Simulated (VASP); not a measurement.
# BeNi (Pm-3m) in VASP: further runs

BeNi is run at these levels: r2SCAN+rVV10; tasks: single point, relaxation of cell and atoms.

Everything below comes from runs of VASP 6.6.1. Logs are shortened: lines on timing, memory, paths and dates and some standing lists are left out, and cuts for length are marked.

**1. The cell of the first run**

It takes space group Pm-3m (No. 221, cubic). The conventional cell has a = 2.583 Å, b = 2.583 Å, c = 2.583 Å, α = 90.00°, β = 90.00°, γ = 90.00°. Be (site symmetry m-3m) has 8 Ni at 2.24 Å and 6 Be at 2.58 Å within 3.0 Å. Ni (site symmetry m-3m) has 8 Be at 2.24 Å and 6 Ni at 2.58 Å within 3.0 Å.

**2. Single point, r2SCAN+rVV10**

The input, POSCAR:

```
BeNi
1.0
    2.5827648941      0.0000000000      0.0000000000
    0.0000000000      2.5827648941      0.0000000000
    0.0000000000      0.0000000000      2.5827648941
Be Ni
1 1
Direct
    0.0000000000      0.0000000000      0.0000000000
    0.5000000000      0.5000000000      0.5000000000
```

The input, INCAR.step1:

```
PREC = Accurate ; ENCUT = 520
ISMEAR = 0 ; SIGMA = 0.1
LREAL = False ; LASPH = True
NELM = 100 ; NBANDS = 13
GGA = PE ; ALGO = Normal
EDIFF = 1E-4 ; LWAVE = True
LCHARG = False
```

The input, INCAR.step2:

```
PREC = Accurate ; ENCUT = 520
EDIFF = 1E-7 ; ISMEAR = 0
SIGMA = 0.1 ; LREAL = False
LASPH = True ; NELM = 100
ALGO = Normal ; ISIF = 2
LWAVE = False ; LCHARG = False
METAGGA = R2SCAN ; LMIXTAU = True
LUSE_VDW = True ; IVDW_NL = 2
BPARAM = 11.95 ; CPARAM = 0.0093
NBANDS = 13 ; ISTART = 1
```

The input, KPOINTS:

```
Automatic mesh
0
Gamma
  14 14 14
```

Potentials or basis: VASP PAW PBE potentials, release 64 (Be, Ni).

Started as:

```sh
> cat potpaw_PBE.64/Be/POTCAR potpaw_PBE.64/Ni/POTCAR > POTCAR
> cp INCAR.step1 INCAR
> mpirun -np 1 vasp_std > vasp.out
> cp INCAR.step2 INCAR
> mpirun -np 1 vasp_std > vasp.out
```

OUTCAR:

```text
PREC = Accurate
   ENCUT = 520
   EDIFF = 1E-7
   ISMEAR = 0
   LREAL = False
   LASPH = True
   NELM = 100
   ISIF = 2
   METAGGA = R2SCAN
   IVDW_NL = 2
   BPARAM = 11.95
   ISTART = 1

 ion  position               nearest neighbor table
   1  0.000  0.000  0.000-   2 2.24   2 2.24   2 2.24   2 2.24   2 2.24   2 2.24   2 2.24   2 2.24

   2  0.500  0.500  0.500-   1 2.24   1 2.24   1 2.24   1 2.24   1 2.24   1 2.24   1 2.24   1 2.24

  LATTYP: Found a simple cubic cell.
 ALAT       =     2.5827648941

  Lattice vectors:

 A1 = (   2.5827648941,   0.0000000000,   0.0000000000)
 A2 = (   0.0000000000,   2.5827648941,   0.0000000000)
 A3 = (   0.0000000000,   0.0000000000,   2.5827648941)

Analysis of symmetry for initial positions (statically):
=====================================================================
 Subroutine PRICEL returns:
 Original cell was already a primitive cell.

 Routine SETGRP: Setting up the symmetry group for a
 simple cubic supercell.

 Subroutine GETGRP returns: Found 48 space group operations
 (whereof 48 operations were pure point group operations)
 out of a pool of 48 trial point group operations.

The static configuration has the point symmetry O_h .

Analysis of symmetry for dynamics (positions and initial velocities):
=====================================================================
 Subroutine PRICEL returns:
 Original cell was already a primitive cell.

 Routine SETGRP: Setting up the symmetry group for a
 simple cubic supercell.

 Subroutine GETGRP returns: Found 48 space group operations
 (whereof 48 operations were pure point group operations)
 out of a pool of 48 trial point group operations.

The dynamic configuration has the point symmetry O_h .

 Subroutine INISYM returns: Found 48 space group operations
 (whereof 48 operations are pure point group operations),
 and found     1 'primitive' translations

----------------------------------------------------------------------------------------

                                     Primitive cell

  volume of cell :      17.2288

  direct lattice vectors                    reciprocal lattice vectors
     2.582764894  0.000000000  0.000000000     0.387181970  0.000000000  0.000000000
     0.000000000  2.582764894  0.000000000     0.000000000  0.387181970  0.000000000
     0.000000000  0.000000000  2.582764894     0.000000000  0.000000000  0.387181970

  length of vectors
[... 92 lines left out ...]
   PSTRESS=    0.0 pullay stress
   NELECT =      12.0000    total number of electrons
   NUPDOWN=      -1.0000    fix difference up-down
   EMIN   =  10.00;   EMAX   =-10.00  energy-range for DOS
   EFERMI =   0.00;   METHOD = LEGACY
   ISMEAR =     0;   SIGMA  =   0.10  broadening in eV -4-tet -1-fermi 0-gaus
   EFERMI_NEDOS =   21; number of points for ismear=-14 and -15
   IALGO  =     38    algorithm
   IMIX   =      4    mixing-type and parameters
     AMIX     =   0.40;   BMIX     =  1.00
     AMIX_MAG =   1.60;   BMIX_MAG =  1.00
  volume/ion in A,a.u.               =       8.61        58.13
  Fermi-wavevector in a.u.,A,eV,Ry     =   1.451166  2.742306 28.652267  2.105882
  Thomas-Fermi vector in A             =   2.568694
   LORBIT       =      0    0 simple, 1 ext, 2 COOP (PROOUT), +10 PAW based schemes
   METAGGA = R2SCAN    functional components
   LHFCALC =     F    Hartree Fock is set to
   AEXX    =    0.0000 exact exchange contribution
   IVDW_NL    =     2    kernel type
   BPARAM     =11.9500
   IVDW    =     0    specifies the selected vdW correction
   LEPSILON=     F    determine dielectric tensor
   LRPA    =     F    only Hartree local field effects (RPA)
 non-spin polarized calculation
 Gauss-broadening in eV      SIGMA  =   0.10
  energy-cutoff  :      520.00
  volume of cell :       17.23
 maximum number of plane-waves:       480
 NGX is ok and might be reduce to    20
   NGX =  9   NGY =  9   NGZ =  9

 number of electron      12.0000018 magnetization

 Free energy of the ion-electron system (eV)
  ---------------------------------------------------
  ext. energy  EPLUGINS =         0.00000000
  ---------------------------------------------------
  free energy    TOTEN  =       -16.97457912 eV

  energy without entropy =      -16.96998001  energy(sigma->0) =      -16.97227957

 E-fermi :   9.2312     XC(G=0): -13.6313

 val. band max:        9.2233186200   @ k =   0.5000   0.2143   0.0714
 cond. band min:       9.2332303664   @ k =   0.5000   0.3571   0.1429
 fundamental gap:      0.0099117464
 Fermi energy:         9.2311557827

 k-point     1 :       0.0000    0.0000    0.0000
  band No.  band energies     occupation
      1      -1.9491      2.00000
      2       5.4371      2.00000
      3       5.4371      2.00000
      4       7.7338      2.00000
      5       7.7338      2.00000
      6       7.7338      2.00000
      7      16.8113      0.00000
      8      16.8113      0.00000
      9      16.8113      0.00000
     10      24.0128      0.00000
     11      24.0128      0.00000
     12      31.6360      0.00000
     13      39.5830      0.00000
[... 354 lines left out ...]
  band No.  band energies     occupation
      1       1.5187      2.00000
      2       5.0287      2.00000
      3       6.0226      2.00000
      4       6.7048      2.00000
      5       6.9681      2.00000
      6       7.4807      2.00000
      7      10.3304      0.00000
      8      16.5047      0.00000
      9      21.0231      0.00000
     10      22.4430      0.00000
     11      28.1368      0.00000
     12      30.3212      0.00000
     13      31.6880      0.00000

 [... further k-points ...]

------------------------ aborting loop because EDIFF is reached ----------------------------------------

  FORCE on cell =-STRESS in cart. coord.  units (eV):
  Direction    XX          YY          ZZ          XY          YZ          ZX
  --------------------------------------------------------------------------------------
  -------------------------------------------------------------------------------------
  Total        0.0735814      0.0735814      0.0735814      0.0000000     -0.0000000      0.0000000
  in kB        6.8426483      6.8426483      6.8426483      0.0000000     -0.0000000      0.0000000
  external PRESSURE =       6.8426483 kB  Pullay stress =       0.0000000 kB

 VOLUME and BASIS-vectors are now :
 -----------------------------------------------------------------------------
  energy-cutoff  :      520.00
  volume of cell :       17.23
      direct lattice vectors                 reciprocal lattice vectors
     2.582764894  0.000000000  0.000000000     0.387181970  0.000000000  0.000000000
     0.000000000  2.582764894  0.000000000     0.000000000  0.387181970  0.000000000
     0.000000000  0.000000000  2.582764894     0.000000000  0.000000000  0.387181970

 POSITION                                       TOTAL-FORCE (eV/Angst)
 -----------------------------------------------------------------------------------
      0.00000      0.00000      0.00000         0.000000      0.000000      0.000000
      1.29138      1.29138      1.29138         0.000000      0.000000      0.000000
 -----------------------------------------------------------------------------------
    total drift:                               -0.000000      0.000000     -0.000000

  FREE ENERGIE OF THE ION-ELECTRON SYSTEM (eV)
  ---------------------------------------------------
  free  energy   TOTEN  =       -16.9745791171 eV

  energy  without entropy=      -16.9699800139  energy(sigma->0) =      -16.97227957
```

OUTCAR.step1:

```text
PREC = Accurate
   ENCUT = 520
   ISMEAR = 0
   LREAL = False
   LASPH = True
[... 607 lines left out ...]
      0.00000      0.00000      0.00000         0.000000      0.000000      0.000000
      1.29138      1.29138      1.29138         0.000000      0.000000      0.000000
 -----------------------------------------------------------------------------------
    total drift:                               -0.000000      0.000000     -0.000000

  FREE ENERGIE OF THE ION-ELECTRON SYSTEM (eV)
  ---------------------------------------------------
  free  energy   TOTEN  =       -10.1629450456 eV

  energy  without entropy=      -10.1578281251  energy(sigma->0) =      -10.16038659
```

It took 37 s on 1 thread of Intel Xeon 6975P-C (Granite Rapids), shared host; peak memory 0.2 GiB.

What came out:

```yaml
Free_energy: -16.9746 eV
Pressure: 0.7 GPa
Band_gap_on_the_k_mesh: zero (band 6 reaches 15.19 eV, above the bottom of band 7 at 8.47 eV)
```

Caveat: the PAW data sets were made with another functional, which shifts forces and pressure a little. Spin polarisation is off, so any magnetic state and its effect on volume and gap are missing.

**3. Relaxation of cell and atoms, r2SCAN+rVV10**

This run uses another cell than the first one, of 8.66 Å³/atom, 1.005 times its volume.

The input, POSCAR:

```
BeNi
1.0
    2.5869995900      0.0000000000      0.0000000000
    0.0000000000      2.5869995900      0.0000000000
    0.0000000000      0.0000000000      2.5869995900
Be Ni
1 1
Direct
    0.0000000000      0.0000000000      0.0000000000
    0.5000000000      0.5000000000      0.5000000000
```

The input, INCAR.step1:

```
SYSTEM = BeNi
  ALGO = Normal
  EDIFF = 1E-4
  ENCUT = 600
  GGA = PE
  ISMEAR = 0
  LASPH = .True.
  LCHARG = .False.
  LREAL = .False.
  LWAVE = .True.
  NELM = 60
  PREC = Accurate
  SIGMA = 0.1
```

The input, INCAR.step2:

```
SYSTEM = BeNi
  ALGO = Normal
  BPARAM = 11.95
  CPARAM = 0.0093
  EDIFF = 1E-7
  EDIFFG = -0.005
  ENCUT = 600
  IBRION = 2
  ISIF = 3
  ISMEAR = 0
  ISTART = 1
  IVDW_NL = 2
  LASPH = .True.
  LCHARG = .False.
  LMIXTAU = .True.
  LREAL = .False.
  LUSE_VDW = .True.
  LWAVE = .False.
  METAGGA = R2SCAN
  NELM = 60
  NSW = 80
  PREC = Accurate
  SIGMA = 0.1
```

The input, KPOINTS:

```
k-points
0
Gamma
  14 14 14
  0 0 0
```

Potentials or basis: VASP PAW PBE potentials, release 64 (Be, Ni).

Started as:

```sh
> cat potpaw_PBE.64/Be/POTCAR potpaw_PBE.64/Ni/POTCAR > POTCAR
> cp INCAR.step1 INCAR
> mpirun -np 1 vasp_std > vasp.out
> cp INCAR.step2 INCAR
> mpirun -np 1 vasp_std > vasp.out
```

Wall time 88 s (1 thread of Intel Xeon 6975P-C (Granite Rapids), shared host); peak memory 0.24 GiB.

It converged, with:

| Item | Value |
| --- | --- |
| Free energy | -16.9752 eV |
| Relaxed volume | 8.64 Å³/atom |
| Relaxed cell | a = 2.585 Å, b = 2.585 Å, c = 2.585 Å, α = 90.00°, β = 90.00°, γ = 90.00° |
| Space group after relaxing (to 0.05 Å) | Pm-3m (No. 221) |
| Energy gained by relaxing | 0.0 meV/atom |
| Ionic steps | 3 |
| Pressure after relaxing | 0.0 GPa |
| Band gap on the k mesh | zero (band 6 reaches 15.15 eV, above the bottom of band 7 at 8.44 eV) |

Final structure:
```yaml
crystal:
  lattice:
    - [2.58485, 0.00000, 0.00000]
    - [0.00000, 2.58485, 0.00000]
    - [0.00000, 0.00000, 2.58485]
  atoms:
    - { symbol: Be, position: [0.00000, 0.00000, 0.00000] }
    - { symbol: Ni, position: [0.50000, 0.50000, 0.50000] }
```

Levels at points of the mesh, in eV from the Fermi level:
```csv
k point,band 2,band 3,band 4,band 5,band 6,band 7,band 8,band 9,band 10
"(0.00, 0.00, 0.00)",-3.78,-3.78,-1.49,-1.49,-1.49,7.57,7.57,7.57,14.76
"(0.50, 0.00, 0.00)",-5.40,-3.31,-2.55,-2.55,-1.40,0.03,12.62,12.62,15.65
"(0.50, 0.50, 0.00)",-3.44,-2.31,-2.31,-2.16,-2.16,-0.75,5.27,6.15,13.15
"(0.50, 0.50, 0.50)",-4.98,-4.98,-0.71,-0.71,5.95,5.95,6.38,6.38,6.38
```

Caveat: the PAW data sets were made with another functional, which shifts forces and pressure a little.
